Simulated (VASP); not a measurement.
# BaScO3 (Pm-3m) in VASP: single point with PBEsol

Aim: the single point of BaScO3 with PBEsol.

All numbers are computed with VASP 6.6.1; they aren't measurements. Logs are shortened: lines on timing, memory, paths and dates and some standing lists are left out, and cuts for length are marked.

### Step 1. The cell of the first run

Symmetry: Pm-3m, No. 221, cubic system. The conventional cell has a = 4.123 Å, b = 4.123 Å, c = 4.123 Å, α = 90.00°, β = 90.00°, γ = 90.00°. Ba (site symmetry m-3m) has 12 O at 2.92 Å and 8 Sc at 3.57 Å within 3.8 Å. Within 2.7 Å of Sc (site symmetry m-3m) lie 6 O at 2.06 Å. O (site symmetry 4/mmm) has 2 Sc at 2.06 Å within 2.7 Å.

### Step 2. Single point, PBEsol

INCAR reads:

```
ALGO = Normal
EDIFF = 1E-6
ENCUT = 1340
GGA = PS
GGA_COMPAT = False
ISIF = 2
ISMEAR = -1
LASPH = True
LCHARG = True
LELF = True
LREAL = False
LVHAR = True
LWAVE = False
NBANDS = 28
NELM = 120
PREC = Accurate
SIGMA = 0.1
```

KPOINTS reads:

```
k-points
0
Gamma
  6 6 6
```

POSCAR reads:

```
BaScO3
1.0
    4.1229663300      0.0000000000      0.0000000000
    0.0000000000      4.1229663300      0.0000000000
    0.0000000000      0.0000000000      4.1229663300
Ba Sc O
1 1 3
Direct
    0.0000000000      0.0000000000      0.0000000000
    0.5000000000      0.5000000000      0.5000000000
    0.5000000000      0.5000000000      0.0000000000
    0.5000000000      0.0000000000      0.5000000000
    0.0000000000      0.5000000000      0.5000000000
```

Potentials or basis: VASP PAW PBE potentials, release 64 (Ba_sv, Sc_sv, O_h).

Command:

```bash
$ cat potpaw_PBE.64/Ba_sv/POTCAR potpaw_PBE.64/Sc_sv/POTCAR potpaw_PBE.64/O_h/POTCAR > POTCAR
$ mpirun -np 1 vasp_std > vasp.out
```

OUTCAR:

```text
EDIFF = 1E-6
   ENCUT = 1340
   GGA = PS
   ISIF = 2
   ISMEAR = -1
   LASPH = True
   LREAL = False
   NELM = 120
   PREC = Accurate

 ion  position               nearest neighbor table
   1  0.000  0.000  0.000-   3 2.92   4 2.92   5 2.92   4 2.92   5 2.92   3 2.92   5 2.92   5 2.92
                             3 2.92   4 2.92   4 2.92   3 2.92   2 3.57   2 3.57   2 3.57   2 3.57
   2  0.500  0.500  0.500-   3 2.06   4 2.06   5 2.06   3 2.06   4 2.06   5 2.06   1 3.57   1 3.57
                             1 3.57   1 3.57   1 3.57   1 3.57   1 3.57   1 3.57
   3  0.500  0.500  0.000-   2 2.06   2 2.06   1 2.92   1 2.92   1 2.92   1 2.92
   4  0.500  0.000  0.500-   2 2.06   2 2.06   1 2.92   1 2.92   1 2.92   1 2.92
   5  0.000  0.500  0.500-   2 2.06   2 2.06   1 2.92   1 2.92   1 2.92   1 2.92

  LATTYP: Found a simple cubic cell.
 ALAT       =     4.1229663300

  Lattice vectors:

 A1 = (   4.1229663300,   0.0000000000,   0.0000000000)
 A2 = (   0.0000000000,   4.1229663300,   0.0000000000)
 A3 = (   0.0000000000,   0.0000000000,   4.1229663300)

Analysis of symmetry for initial positions (statically):
=====================================================================
 Subroutine PRICEL returns:
 Original cell was already a primitive cell.

 Routine SETGRP: Setting up the symmetry group for a
 simple cubic supercell.

 Subroutine GETGRP returns: Found 48 space group operations
 (whereof 48 operations were pure point group operations)
 out of a pool of 48 trial point group operations.

The static configuration has the point symmetry O_h .

Analysis of symmetry for dynamics (positions and initial velocities):
=====================================================================
 Subroutine PRICEL returns:
 Original cell was already a primitive cell.

 Routine SETGRP: Setting up the symmetry group for a
 simple cubic supercell.

 Subroutine GETGRP returns: Found 48 space group operations
 (whereof 48 operations were pure point group operations)
 out of a pool of 48 trial point group operations.

The dynamic configuration has the point symmetry O_h .

 Subroutine INISYM returns: Found 48 space group operations
 (whereof 48 operations are pure point group operations),
 and found     1 'primitive' translations

----------------------------------------------------------------------------------------

                                     Primitive cell

  volume of cell :      70.0857
[... 90 lines left out ...]
   EDIFF  = 0.1E-05   stopping-criterion for ELM
   LREAL  =      F    real-space projection
   EDIFFG = 0.1E-04   stopping-criterion for IOM
   NSW    =      0    number of steps for IOM
   IBRION =     -1    ionic relax: 0-MD 1-quasi-New 2-CG
   NFREE  =      0    steps in history (QN), initial steepest desc. (CG)
   ISIF   =      2    stress and relaxation
   ISYM   =      2    0-nonsym 1-usesym 2-fastsym
   POTIM  = 0.5000    time-step for ionic-motion
   TEBEG  =    0.0;   TEEND  =   0.0 temperature during run
   PSTRESS=    0.0 pullay stress
   NELECT =      39.0000    total number of electrons
   NUPDOWN=      -1.0000    fix difference up-down
   EMIN   =  10.00;   EMAX   =-10.00  energy-range for DOS
   EFERMI =   0.00;   METHOD = LEGACY
   ISMEAR =    -1;   SIGMA  =   0.10  broadening in eV -4-tet -1-fermi 0-gaus
   EFERMI_NEDOS =   21; number of points for ismear=-14 and -15
   IALGO  =     38    algorithm
   IMIX   =      4    mixing-type and parameters
     AMIX     =   0.40;   BMIX     =  1.00
     AMIX_MAG =   1.60;   BMIX_MAG =  1.00
  volume/ion in A,a.u.               =      14.02        94.59
  Fermi-wavevector in a.u.,A,eV,Ry     =   1.346542  2.544595 24.669749  1.813175
  Thomas-Fermi vector in A             =   2.474365
   LORBIT       =      0    0 simple, 1 ext, 2 COOP (PROOUT), +10 PAW based schemes
   GGA     = PS    functional components
   LHFCALC =     F    Hartree Fock is set to
   AEXX    =    0.0000 exact exchange contribution
   IVDW    =     0    specifies the selected vdW correction
   LEPSILON=     F    determine dielectric tensor
   LRPA    =     F    only Hartree local field effects (RPA)
 non-spin polarized calculation
  energy-cutoff  :     1340.00
  volume of cell :       70.09
 maximum number of plane-waves:      7856
 NGX is ok and might be reduce to    50
   NGX = 25   NGY = 25   NGZ = 25

 number of electron      39.0000004 magnetization

 Free energy of the ion-electron system (eV)
  ---------------------------------------------------
  ext. energy  EPLUGINS =         0.00000000
  ---------------------------------------------------
  free energy    TOTEN  =       -38.64913412 eV

  energy without entropy =      -38.49680361  energy(sigma->0) =      -38.57296887

 E-fermi :   2.2145     XC(G=0): -11.0200

 val. band max:        2.2055581405   @ k =   0.5000   0.5000   0.3333
 cond. band min:       2.2228519895   @ k =   0.1667   0.1667   0.0000
 fundamental gap:      0.0172938490
 Fermi energy:         2.2144668281

 k-point     1 :       0.0000    0.0000    0.0000
  band No.  band energies     occupation
      1     -43.8138      2.00000
      2     -22.6760      2.00000
      3     -22.6760      2.00000
      4     -22.6760      2.00000
      5     -22.5352      2.00000
      6     -13.8951      2.00000
[... 609 lines left out ...]
     27      12.0961      0.00000
     28      12.0961      0.00000

------------------------ aborting loop because EDIFF is reached ----------------------------------------

  FORCE on cell =-STRESS in cart. coord.  units (eV):
  Direction    XX          YY          ZZ          XY          YZ          ZX
  --------------------------------------------------------------------------------------
  -------------------------------------------------------------------------------------
  Total        1.5175991      1.5175991      1.5175991     -0.0000000      0.0000000     -0.0000000
  in kB       34.6927151     34.6927151     34.6927151     -0.0000000      0.0000000     -0.0000000
  external PRESSURE =      34.6927151 kB  Pullay stress =       0.0000000 kB

 VOLUME and BASIS-vectors are now :
 -----------------------------------------------------------------------------
  energy-cutoff  :     1340.00
  volume of cell :       70.09
      direct lattice vectors                 reciprocal lattice vectors
     4.122966330  0.000000000  0.000000000     0.242543819  0.000000000  0.000000000
     0.000000000  4.122966330  0.000000000     0.000000000  0.242543819  0.000000000
     0.000000000  0.000000000  4.122966330     0.000000000  0.000000000  0.242543819

 POSITION                                       TOTAL-FORCE (eV/Angst)
 -----------------------------------------------------------------------------------
      0.00000      0.00000      0.00000         0.000000      0.000000      0.000000
      2.06148      2.06148      2.06148         0.000000      0.000000      0.000000
      2.06148      2.06148      0.00000         0.000000      0.000000      0.000000
      2.06148      0.00000      2.06148         0.000000      0.000000      0.000000
      0.00000      2.06148      2.06148         0.000000      0.000000      0.000000
 -----------------------------------------------------------------------------------
    total drift:                                0.000000     -0.000000      0.000000

  FREE ENERGIE OF THE ION-ELECTRON SYSTEM (eV)
  ---------------------------------------------------
  free  energy   TOTEN  =       -38.6491341239 eV

  energy  without entropy=      -38.4968036139  energy(sigma->0) =      -38.57296887
```

stdout:

```text
POSCAR found type information on POSCAR BaScO
 POSCAR found :  3 types and       5 ions
 scaLAPACK will be used
 -----------------------------------------------------------------------------
|                                                                             |
|                                                                             |
|     You enforced a specific xc type in the INCAR file but a different       |
|     I HOPE YOU KNOW WHAT YOU ARE DOING!                                     |
|                                                                             |
 -----------------------------------------------------------------------------

 LDA part: xc-table for (Slater+PW92), standard interpolation
 POSCAR, INCAR and KPOINTS ok, starting setup
 FFT: planning ... GRIDC
 FFT: planning ... GRID_SOFT
 FFT: planning ... GRID
 WAVECAR not read
 entering main loop
```

It took 2 min on 1 thread of AMD EPYC 9R45 (Zen 5), shared host; peak memory 0.42 GiB.

What came out:

| Property | Result |
| --- | --- |
| Free energy | -38.6491 eV |
| Pressure | 3.5 GPa |
| Band gap on the k mesh | zero (an odd number of electrons rules out a gap without spin polarisation) |

Levels at points of the mesh, in eV from the Fermi level:
| k point | band 17 | band 18 | band 19 | band 20 | band 21 | band 22 |
| --- | --- | --- | --- | --- | --- | --- |
| (0.00, 0.00, 0.00) | -0.72 | 0.23 | 0.23 | 0.23 | 4.51 | 4.51 |
| (0.50, 0.00, 0.00) | -1.19 | -1.19 | -0.12 | -0.12 | 4.98 | 6.42 |
| (0.50, 0.50, 0.00) | -0.71 | -0.62 | -0.62 | 0.16 | 6.39 | 6.39 |
| (0.50, 0.50, 0.50) | -1.86 | 0.24 | 0.24 | 0.24 | 6.63 | 6.63 |

Caveat: the cell stands under pressure; the PAW data sets were made with another functional, which shifts forces and pressure a little; spin-orbit coupling is left out, which moves the levels of the heavy elements; an odd number of electrons without spin polarisation forces a metal; a magnetic or distorted state may lie lower.
